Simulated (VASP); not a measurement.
# A VASP study of BaCuTeS (PBEsol): structure first, properties next

Aim: relax BaCuTeS, then compute properties on the relaxed cell. The steps: rough relaxation of the start cell, relaxing cell and atoms (PBEsol), single point with fields (PBEsol), band structure (PBEsol), density of states (PBEsol) and vibrations at Γ (PBEsol). The cell is invented: it takes the structure of a Materials Project entry for BaCuS2 (space group 119 there), with some of its atoms replaced by other elements, volume scaled by an estimate. It may not be a known or stable phase.

Main program and level: VASP 6.6.1; PBEsol, no spin polarisation; plane waves and PAW (Ba_sv, Te, Cu, S); invented cell.

### 1. Starting point

Before any relaxation, the start is as follows. Symmetry: Imm2, No. 44, orthorhombic system. Conventional cell: a = 4.173 Å, b = 4.173 Å, c = 11.506 Å, α = 90.00°, β = 90.00°, γ = 90.00°. Nearest to Ba lie 5 Te at 3.39 to 4.08 Å and 5 S at 3.39 to 4.08 Å and 4 Cu at 3.55 Å. Te has 2 Cu at 2.41 Å and 5 Ba at 3.39 to 4.08 Å nearest. Nearest to Cu lie 2 Te at 2.41 Å and 2 S at 2.41 Å. Nearest to S lie 2 Cu at 2.41 Å and 5 Ba at 3.39 to 4.08 Å. It derives from BaCuS2. it takes the structure of a Materials Project entry for BaCuS2 (space group 119 there), with some of its atoms replaced by other elements, volume scaled by an estimate. Farther neighbours and most contacts between anions are not listed.

### 2. Rough relaxation of the start cell

The start is only an estimate, so a cheap relaxation brings it near a minimum before any careful run. PBEsol restores the gradient expansion of exchange and is tuned for the cells of solids.

INCAR reads:

```
SYSTEM = BaCuTeS
PREC = Normal
ENCUT = 400
EDIFF = 1E-05
NELM = 60
ISMEAR = -1
SIGMA = 0.05
LREAL = .FALSE.
ALGO = Fast
GGA = PS
NBANDS = 22
LORBIT = 11
LWAVE = .FALSE.
LCHARG = .FALSE.
KPAR = 2
IBRION = 2
NSW = 40
ISIF = 3
EDIFFG = -0.04
```

POSCAR reads:

```
BaCuTeS
1.0
   -2.0867260000      2.0867260000      5.7532240000
    2.0867260000     -2.0867260000      5.7532240000
    2.0867260000      2.0867260000     -5.7532240000
Ba Te Cu S
1 1 1 1
Direct
    0.0000000000      0.0000000000      0.0000000000
    0.6455160000      0.6455160000      0.0000000000
    0.2500000000      0.7500000000      0.5000000000
    0.3544840000      0.3544840000      0.0000000000
```

KPOINTS reads:

```
Automatic mesh
0
Gamma
6 6 6
0 0 0
```

The projector-augmented-wave data sets are Ba_sv, Te, Cu and S (PBE family, release 64).

Command:

```bash
> mpirun -np 2 vasp_std
```

The program printed:

```text
[banner, memory and clock lines left out]
running    2 mpi-ranks, on    1 nodes
 distrk:  each k-point on    1 cores,    2 groups
 distr:  one band on    1 cores,    1 groups

 POSCAR found type information on POSCAR BaTeCuS
 POSCAR found :  4 types and       4 ions
|                                                                             |
|               ----> ADVICE to this user running VASP <----                  |
|                                                                             |
|     You enforced a specific xc type in the INCAR file but a different       |
|     [... a line on the potential file left out ...]
|     I HOPE YOU KNOW WHAT YOU ARE DOING!                                     |
|                                                                             |

 LDA part: xc-table for (Slater+PW92), standard interpolation
 POSCAR, INCAR and KPOINTS ok, starting setup
 FFT: planning ... GRIDC
 FFT: planning ... GRID_SOFT
 FFT: planning ... GRID
 WAVECAR not read
 entering main loop
       N       E                     dE             d eps       ncg     rms          rms(c)
DAV:   1     0.229253471154E+03    0.22925E+03   -0.11712E+04  2024   0.121E+03
DAV:   2     0.370481195322E+01   -0.22555E+03   -0.21328E+03  2184   0.288E+02
DAV:   3    -0.193002299809E+02   -0.23005E+02   -0.21614E+02  2768   0.979E+01
DAV:   4    -0.203388296285E+02   -0.10386E+01   -0.10322E+01  2802   0.202E+01
DAV:   5    -0.203915115672E+02   -0.52682E-01   -0.52635E-01  2958   0.429E+00    0.169E+01
RMM:   6    -0.236735765008E+02   -0.32821E+01   -0.74098E+01  2370   0.104E+02    0.151E+01
RMM:   7    -0.179784152940E+02    0.56952E+01   -0.26205E+01  2204   0.644E+01    0.507E+00
RMM:   8    -0.177210155729E+02    0.25740E+00   -0.35918E+00  2156   0.243E+01    0.243E+00
RMM:   9    -0.177717581934E+02   -0.50743E-01   -0.61611E-01  2315   0.896E+00    0.146E+00
RMM:  10    -0.177518474791E+02    0.19911E-01   -0.25125E-01  2237   0.478E+00    0.260E-01
RMM:  11    -0.177629291822E+02   -0.11082E-01   -0.10927E-01  2453   0.144E+00    0.330E-01
RMM:  12    -0.177638825850E+02   -0.95340E-03   -0.19048E-02  2845   0.750E-01    0.237E-01
RMM:  13    -0.177635385098E+02    0.34408E-03   -0.94192E-03  2244   0.883E-01    0.122E-01
RMM:  14    -0.177637346503E+02   -0.19614E-03   -0.37993E-03  2691   0.351E-01    0.617E-02
RMM:  15    -0.177637862792E+02   -0.51629E-04   -0.11499E-03  2603   0.143E-01    0.373E-02
RMM:  16    -0.177638224668E+02   -0.36188E-04   -0.47130E-04  2446   0.830E-02    0.296E-02
RMM:  17    -0.177638284285E+02   -0.59617E-05   -0.29333E-04  2253   0.944E-02    0.951E-03
RMM:  18    -0.177638460225E+02   -0.17594E-04   -0.18366E-04  2082   0.444E-02    0.243E-03
RMM:  19    -0.177638551483E+02   -0.91259E-05   -0.10187E-04  1764   0.351E-02    0.225E-03
RMM:  20    -0.177638606585E+02   -0.55101E-05   -0.62352E-05  1506   0.254E-02
   1 F= -.17763861E+02 E0= -.17752228E+02  d E =-.177639E+02
 curvature:   0.00 expect dE= 0.000E+00 dE for cont linesearch  0.000E+00
 trial: gam= 0.00000 g(F)=  0.136E+00 g(S)=  0.312E+00 ort = 0.000E+00 (trialstep = 0.100E+01)
 search vector abs. value=  0.448E+00
 bond charge predicted
       N       E                     dE             d eps       ncg     rms          rms(c)
DAV:   1    -0.191011969455E+02   -0.13373E+01   -0.68552E+01  3010   0.949E+01    0.755E+00
RMM:   2    -0.185501953516E+02    0.55100E+00   -0.54916E+00  2179   0.294E+01    0.596E+00
RMM:   3    -0.181561486570E+02    0.39405E+00   -0.22767E+00  2222   0.210E+01    0.327E+00
RMM:   4    -0.179828811920E+02    0.17327E+00   -0.71863E-01  2173   0.925E+00    0.503E-01
RMM:   5    -0.180099138462E+02   -0.27033E-01   -0.33799E-01  2818   0.325E+00    0.813E-01
RMM:   6    -0.180117830336E+02   -0.18692E-02   -0.31104E-02  2924   0.827E-01    0.948E-01
RMM:   7    -0.180123212311E+02   -0.53820E-03   -0.64315E-03  2990   0.468E-01    0.114E+00
RMM:   8    -0.180110167326E+02    0.13045E-02   -0.37277E-03  2680   0.467E-01    0.374E-01
RMM:   9    -0.180151929819E+02   -0.41762E-02   -0.32692E-02  2954   0.131E+00    0.205E+00
RMM:  10    -0.180102916679E+02    0.49013E-02   -0.25114E-02  2798   0.143E+00    0.467E-01
RMM:  11    -0.180104145201E+02   -0.12285E-03   -0.15590E-03  2850   0.230E-01    0.438E-01
RMM:  12    -0.180102251998E+02    0.18932E-03   -0.24401E-03  2468   0.397E-01    0.349E-01
RMM:  13    -0.180102276587E+02   -0.24589E-05   -0.37678E-04  2516   0.121E-01    0.273E-01
RMM:  14    -0.180101276444E+02    0.10001E-03   -0.58354E-04  2463   0.207E-01    0.884E-02
RMM:  15    -0.180101311861E+02   -0.35417E-05   -0.99262E-05  1982   0.671E-02
   2 F= -.18010131E+02 E0= -.17999527E+02  d E =-.246271E+00
[... from here on, the cycles between the ionic steps are left out ...]
   3 F= -.18020931E+02 E0= -.18010971E+02  d E =-.257071E+00
   4 F= -.18092828E+02 E0= -.18084791E+02  d E =-.718963E-01
   5 F= -.18094980E+02 E0= -.18087352E+02  d E =-.740488E-01
   6 F= -.18139003E+02 E0= -.18131683E+02  d E =-.440232E-01
[...]
WARNING in EDDRMM: call to ZHEGV failed, returncode =   8  4     16
   7 F= -.18182933E+02 E0= -.18175877E+02  d E =-.879528E-01
   8 F= -.18186891E+02 E0= -.18179764E+02  d E =-.919108E-01
   9 F= -.18211236E+02 E0= -.18204225E+02  d E =-.243446E-01
  10 F= -.18211071E+02 E0= -.18204059E+02  d E =-.241795E-01
  11 F= -.18218819E+02 E0= -.18212007E+02  d E =-.774859E-02
  12 F= -.18220958E+02 E0= -.18214027E+02  d E =-.988730E-02
  13 F= -.18221146E+02 E0= -.18214269E+02  d E =-.100756E-01
  14 F= -.18221759E+02 E0= -.18214591E+02  d E =-.612747E-03
  15 F= -.18221883E+02 E0= -.18214825E+02  d E =-.736388E-03
 curvature:  -0.66 expect dE=-0.364E-03 dE for cont linesearch -0.428E-07
 trial: gam= 0.12426 g(F)=  0.110E-03 g(S)=  0.442E-03 ort = 0.151E-04 (trialstep = 0.117E+01)
 search vector abs. value=  0.610E-03
 bond charge predicted
       N       E                     dE             d eps       ncg     rms          rms(c)
DAV:   1    -0.182238554141E+02   -0.19786E-02   -0.98257E-02  2778   0.292E+00    0.308E-01
RMM:   2    -0.182231774447E+02    0.67797E-03   -0.92086E-03  2179   0.125E+00    0.219E-01
RMM:   3    -0.182224115403E+02    0.76590E-03   -0.37932E-03  2158   0.870E-01    0.116E-01
RMM:   4    -0.182222425107E+02    0.16903E-03   -0.14087E-03  2457   0.297E-01    0.384E-02
RMM:   5    -0.182222541224E+02   -0.11612E-04   -0.24646E-04  2261   0.109E-01    0.361E-02
RMM:   6    -0.182222566004E+02   -0.24780E-05   -0.42423E-05  1697   0.436E-02
  16 F= -.18222257E+02 E0= -.18215121E+02  d E =-.374036E-03
 trial-energy change:   -0.000374  1 .order   -0.000435   -0.000647   -0.000222
 step:   1.7787(harm=  1.7787)  dis= 0.00341  next Energy=   -18.222376 (dE=-0.493E-03)
 reached required accuracy - stopping structural energy minimisation
```

It took 4.1 min on 2 MPI ranks of Intel Xeon Platinum 8375C at 2.90GHz (Ice Lake), shared host; peak memory 0.49 GiB.

The logs omit lines about the potential files and the build; timing stands in the text.

From OUTCAR (step 2):

```text
ion  position               nearest neighbor table
   1  0.000  0.000  0.000-   2 3.39   2 3.39   2 3.39   4 3.39   2 3.39   4 3.39   4 3.39   4 3.39
                             3 3.55   3 3.55   3 3.55   3 3.55   2 4.08
   2  0.646  0.646  0.000-   3 2.41   3 2.41   1 3.39   1 3.39   1 3.39   1 3.39   1 4.08
   3  0.250  0.750  0.500-   4 2.41   2 2.41   4 2.41   2 2.41   1 3.55   1 3.55   1 3.55   1 3.55

  LATTYP: Found a body centered tetragonal cell.
 ALAT       =     4.1734520000
 C/A-ratio  =     2.7570577067

 Subroutine GETGRP returns: Found  4 space group operations
 (whereof  4 operations were pure point group operations)

The static configuration has the point symmetry C_2v.

 Found     46 irreducible k-points:

   k-points           NKPTS =     46   k-points in BZ     NKDIM =     46   number of bands    NBANDS=     22

   dimension x,y,z NGX =    32 NGY =   32 NGZ =   32
   dimension x,y,z NGXF=    64 NGYF=   64 NGZF=   64

   ENCUT  =  400.0 eV  29.40 Ry    5.42 a.u.  10.54 10.54 10.54*2*pi/ulx,y,z

   NELECT =      33.0000    total number of electrons

 k-points in reciprocal lattice and weights: Automatic mesh
   0.00000000  0.00000000  0.00000000       0.005
   0.16666667  0.00000000  0.00000000       0.019
   0.00000000  0.16666667  0.00000000       0.019
   0.33333333 -0.00000000  0.00000000       0.019
  -0.00000000  0.33333333  0.00000000       0.019
   0.50000000 -0.00000000  0.00000000       0.009
  -0.00000000  0.50000000  0.00000000       0.009
   0.16666667  0.16666667  0.00000000       0.037
   0.33333333  0.16666667  0.00000000       0.037
[...]
-0.33333333 -0.33333333  0.33333333       0.009
   0.50000000  0.50000000  0.50000000       0.005

 average (electrostatic) potential at core
       1 -34.7279       2 -89.0460       3 -66.1800       4 -86.4746

 E-fermi :   4.5759

 k-point     1 :       0.0000    0.0000    0.0000
  band No.  band energies     occupation
    ...
     11       1.9709      2.00000
     12       2.0870      2.00000
     13       2.2682      2.00000
     14       3.5137      2.00000
     15       4.4852      1.71958
     16       5.2740      0.00000
     17       5.4378      0.00000
     18       5.5067      0.00000
     19       7.2810      0.00000
     20       8.7457      0.00000
    ...

 k-point     2 :       0.1667    0.0000    0.0000
  band No.  band energies     occupation
    ...
     11       1.7625      2.00000
     12       2.0383      2.00000
     13       2.3566      2.00000
     14       3.6356      2.00000
     15       3.7114      2.00000
     16       5.1628      0.00002
     17       5.1801      0.00001
     18       6.0919      0.00000
     19       8.3134      0.00000
     20       8.3973      0.00000
    ...

 k-point     3 :       0.0000    0.1667    0.0000
  band No.  band energies     occupation
    ...
     12       2.2465      2.00000
     13       2.5054      2.00000
     14       2.8523      2.00000
     15       4.1118      1.99981
     16       4.2269      1.99814
     17       5.1952      0.00001
     18       6.4278      0.00000
     19       7.7900      0.00000
     20       8.9083      0.00000
     21       9.4769      0.00000
    ...

  Total       -0.0172159     -0.0676317     -0.0145763      0.0000000      0.0000000      0.0000000
  in kB       -0.2722405     -1.0694834     -0.2305006      0.0000000      0.0000000      0.0000000
  external PRESSURE =      -0.5240749 kB  Pullay stress =       0.0000000 kB

  energy-cutoff  :      400.00
  volume of cell :      101.32
      direct lattice vectors                 reciprocal lattice vectors
    -1.925395444  2.185636147  6.019062485     0.000000000  0.228766348  0.083069415
     1.925395444 -2.185636147  6.019062485     0.259686913  0.000000000  0.083069415
     1.925395444  2.185636147 -6.019062485     0.259686913  0.228766348  0.000000000

 POSITION                                       TOTAL-FORCE (eV/Angst)
 -----------------------------------------------------------------------------------
      0.00000      0.00000     11.70294         0.000000      0.000000      0.034133
      1.92540      2.18564      1.83556        -0.000000      0.000000     -0.012716
      1.92540      0.00000      3.15027        -0.000000      0.000000      0.002627
      0.00000      0.00000      4.37795         0.000000     -0.000000     -0.024043
 -----------------------------------------------------------------------------------
    total drift:                               -0.000005     -0.000014      0.002943

  FREE ENERGIE OF THE ION-ELECTRON SYSTEM (eV)
  ---------------------------------------------------
  free  energy   TOTEN  =       -18.2222566004 eV

  energy  without entropy=      -18.2079863081  energy(sigma->0) =      -18.21512145

 reached required accuracy - stopping structural energy minimisation

 total charge
# of ion       s       p       d       tot
------------------------------------------
    1        2.005   5.586   0.333   7.924
    2        1.364   2.000   0.033   3.397
    3        0.414   0.407   9.187  10.008
    4        1.323   2.360   0.000   3.683
--------------------------------------------------
tot          5.107  10.353   9.552  25.012

[... 3 further parts left out ...]
```

CONTCAR:

```
BaCuTeS
   1.00000000000000
    -1.9253954438997620    2.1856361472548191    6.0190624853117090
     1.9253954438997620   -2.1856361472548191    6.0190624853117090
     1.9253954438997620    2.1856361472548191   -6.0190624853117090
  Ba              Te              Cu              S
     1     1     1     1
Direct
     0.9721561819804198    0.9721561819804198    0.0000000000000000
     0.6524787410487104    0.6524787410487104    1.0000000000000000
     0.2616909617788983    0.7616909617788983    0.5000000000000000
     0.3636741151919715    0.3636741151919715    0.0000000000000000
```

This run has no spin polarisation, although Cu can carry a moment. Its electron count is odd, so without a moment it is a metal by construction. The k-mesh is coarse for a metal. LASPH is off, so gradient terms of the non-spherical density inside the spheres are left out; for open d or f shells this can shift gaps and moments. Harder data sets than Ba_sv exist (the GW ones), and pressures, volumes and forces can shift noticeably with them. This relaxation is a rough one on cheap settings, only to bring the start near its minimum. The PAW data sets were made with PBE, which is usual practice but a small mismatch for other functionals. The run keeps the 4 symmetry operations of its start, so it cannot find a distortion of lower symmetry.

Relaxation path:

```tsv
step	energy less that of the first step (eV)	largest force (eV/Å)	pressure (GPa)	volume (Å³)
1	0.0000	1.3403	1.88	100.21
2	-0.2463	0.7106	-1.72	104.38
3	-0.2571	0.6696	-2.22	105.45
4	-0.3290	0.6430	0.02	100.81
5	-0.3311	0.6293	0.50	99.80
6	-0.3751	0.4847	0.79	99.45
7	-0.4191	0.1783	1.81	98.38
8	-0.4230	0.2198	1.60	98.63
9	-0.4474	0.0676	-0.85	102.17
10	-0.4472	0.0749	-0.42	101.70
11	-0.4550	0.0726	-0.16	101.35
12	-0.4571	0.0689	0.20	100.92
13	-0.4573	0.0718	0.28	101.01
14	-0.4579	0.0306	-0.18	101.67
15	-0.4580	0.0374	-0.08	101.45
16	-0.4584	0.0341	-0.05	101.32
```

```tsv
conventional cell, symmetrised	before	after	change
a (Å)	4.173	3.851	-7.7 %
b (Å)	4.173	4.371	+4.7 %
c (Å)	11.506	12.038	+4.6 %
volume (Å³/atom)	25.05	25.33	+1.1 %
```

The atoms that moved most (Å, as changes of fractional coordinates times the final cell):

```tsv
atom	dx	dy	dz	length
Ba1	0.000	0.000	-0.335	0.335
Cu3	0.000	0.000	0.141	0.141
S4	0.000	0.000	0.111	0.111
Te2	0.000	0.000	0.084	0.084
```

Final coordinates:

```
Ba Te Cu S
1.0
    -1.92540    2.18564    6.01906
     1.92540   -2.18564    6.01906
     1.92540    2.18564   -6.01906
Ba Te Cu S
1 1 1 1
Direct
  0.97216 0.97216 0.00000
  0.65248 0.65248 0.00000
  0.26169 0.76169 0.50000
  0.36367 0.36367 0.00000
```

This step gave:

| Quantity | Value |
| --- | --- |
| electrons | 33 |
| bands | 22 |
| irreducible k-points | 46 |
| symmetry operations | 4 |
| free energy (TOTEN) | -18.22 eV |
| energy at zero smearing | -18.22 eV |
| Fermi energy | 4.576 eV |
| pressure | -0.05241 GPa |
| metallic | yes |
| SCF cycles over all ionic steps | 163 |

It ends with a largest force of 0.034 eV/Å and a pressure of -0.05 GPa.

[end of part 1 of 4]

[Lines on the potential files, build, host, timing and source positions are cut from VASP's logs without a mark.]

[Logs are printed without paths, hosts, clocks, repeated set-up lines and the standing remarks that a program may print on its own settings, such as how far it seeks lower states.]

[Hosts, paths, dates, database ids (printed as entryN), source tags and the programs' standing remarks are cut or masked in the printed files.]

[A measured line is paired with the nearest computed mode of its activity, which favours agreement.]

[In band tables of VASP the shares of atoms and orbitals are scaled to a sum of 1 inside the atoms' spheres.]
